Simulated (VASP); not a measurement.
Set up this calculation in VASP 6.6.1, as the native input.

| Quantity | Value |
| --- | --- |
| Task | single point |
| Functional | PBE |
| Potentials or basis | VASP PAW PBE potentials, release 64 (B, Fe) |
| Cutoff | 520 eV |
| k mesh | 5 × 7 × 5 |
| Occupations | fermi-dirac, width 0.1 eV |
| Spin | collinear spin, typed start |
| Starting moments | [0.0, 0.0, 0.0, 0.0, 4.0, 4.0] μB |
| Dipole correction | no |
| Further INCAR settings | ALGO = Fast; EDIFF = 1e-07; NBANDS = 27 |

The structure of FeB2 lies in POSCAR:

```
FeB2
1.0
   -3.0450011500      0.0000000000     -3.0350000000
    1.5225005700     -2.6370483500      0.0000000000
   -3.0450011500      0.0000000000      3.0350000000
B Fe
4 2
Direct
    0.5833333300      0.3333333300      0.0833333300
    0.0833333300      0.3333333300      0.5833333300
    0.9166666700      0.6666666700      0.4166666700
    0.4166666700      0.6666666700      0.9166666700
    0.0000000000      0.0000000000      0.0000000000
    0.5000000000      0.0000000000      0.5000000000
```

These files were run (other wordings do the same):

INCAR

```
SYSTEM = FeB2
ALGO = Fast
EDIFF = 1E-7
ENCUT = 520
GGA = PE
ISIF = 2
ISMEAR = -1
ISPIN = 2
LASPH = .TRUE.
LCHARG = .TRUE.
LELF = .TRUE.
LMAXMIX = 4
LORBIT = 11
LREAL = .FALSE.
LVHAR = .TRUE.
LWAVE = .FALSE.
MAGMOM = 0 0 0 0 4 4
NBANDS = 27
NELM = 150
PREC = Accurate
SIGMA = 0.1
```

KPOINTS

```
k-points
0
G
  5 7 5
  0 0 0
```

Potentials or basis: VASP PAW PBE potentials, release 64 (B, Fe).

Run with:

```console
$ cat potpaw_PBE.64/B/POTCAR potpaw_PBE.64/Fe/POTCAR > POTCAR
$ mpirun -np 1 vasp_std > vasp.out
```

It gave:

```json
{"Pressure": "-12.6 GPa", "Largest force": "0.006 eV/Å", "Band gap on the k mesh": "none (metal or under the smearing width)", "Net moment": "4.31 μB per cell", "Site moments": "B +0.06; Fe +2.03 μB", "Valence electrons inside the program's atomic spheres": "B 1.93; Fe 7.21"}
```

It took 110 s on 1 thread of Intel(R) Xeon(R) Platinum 8488C (Sapphire Rapids) (shared host), peak memory 0.24 GiB.
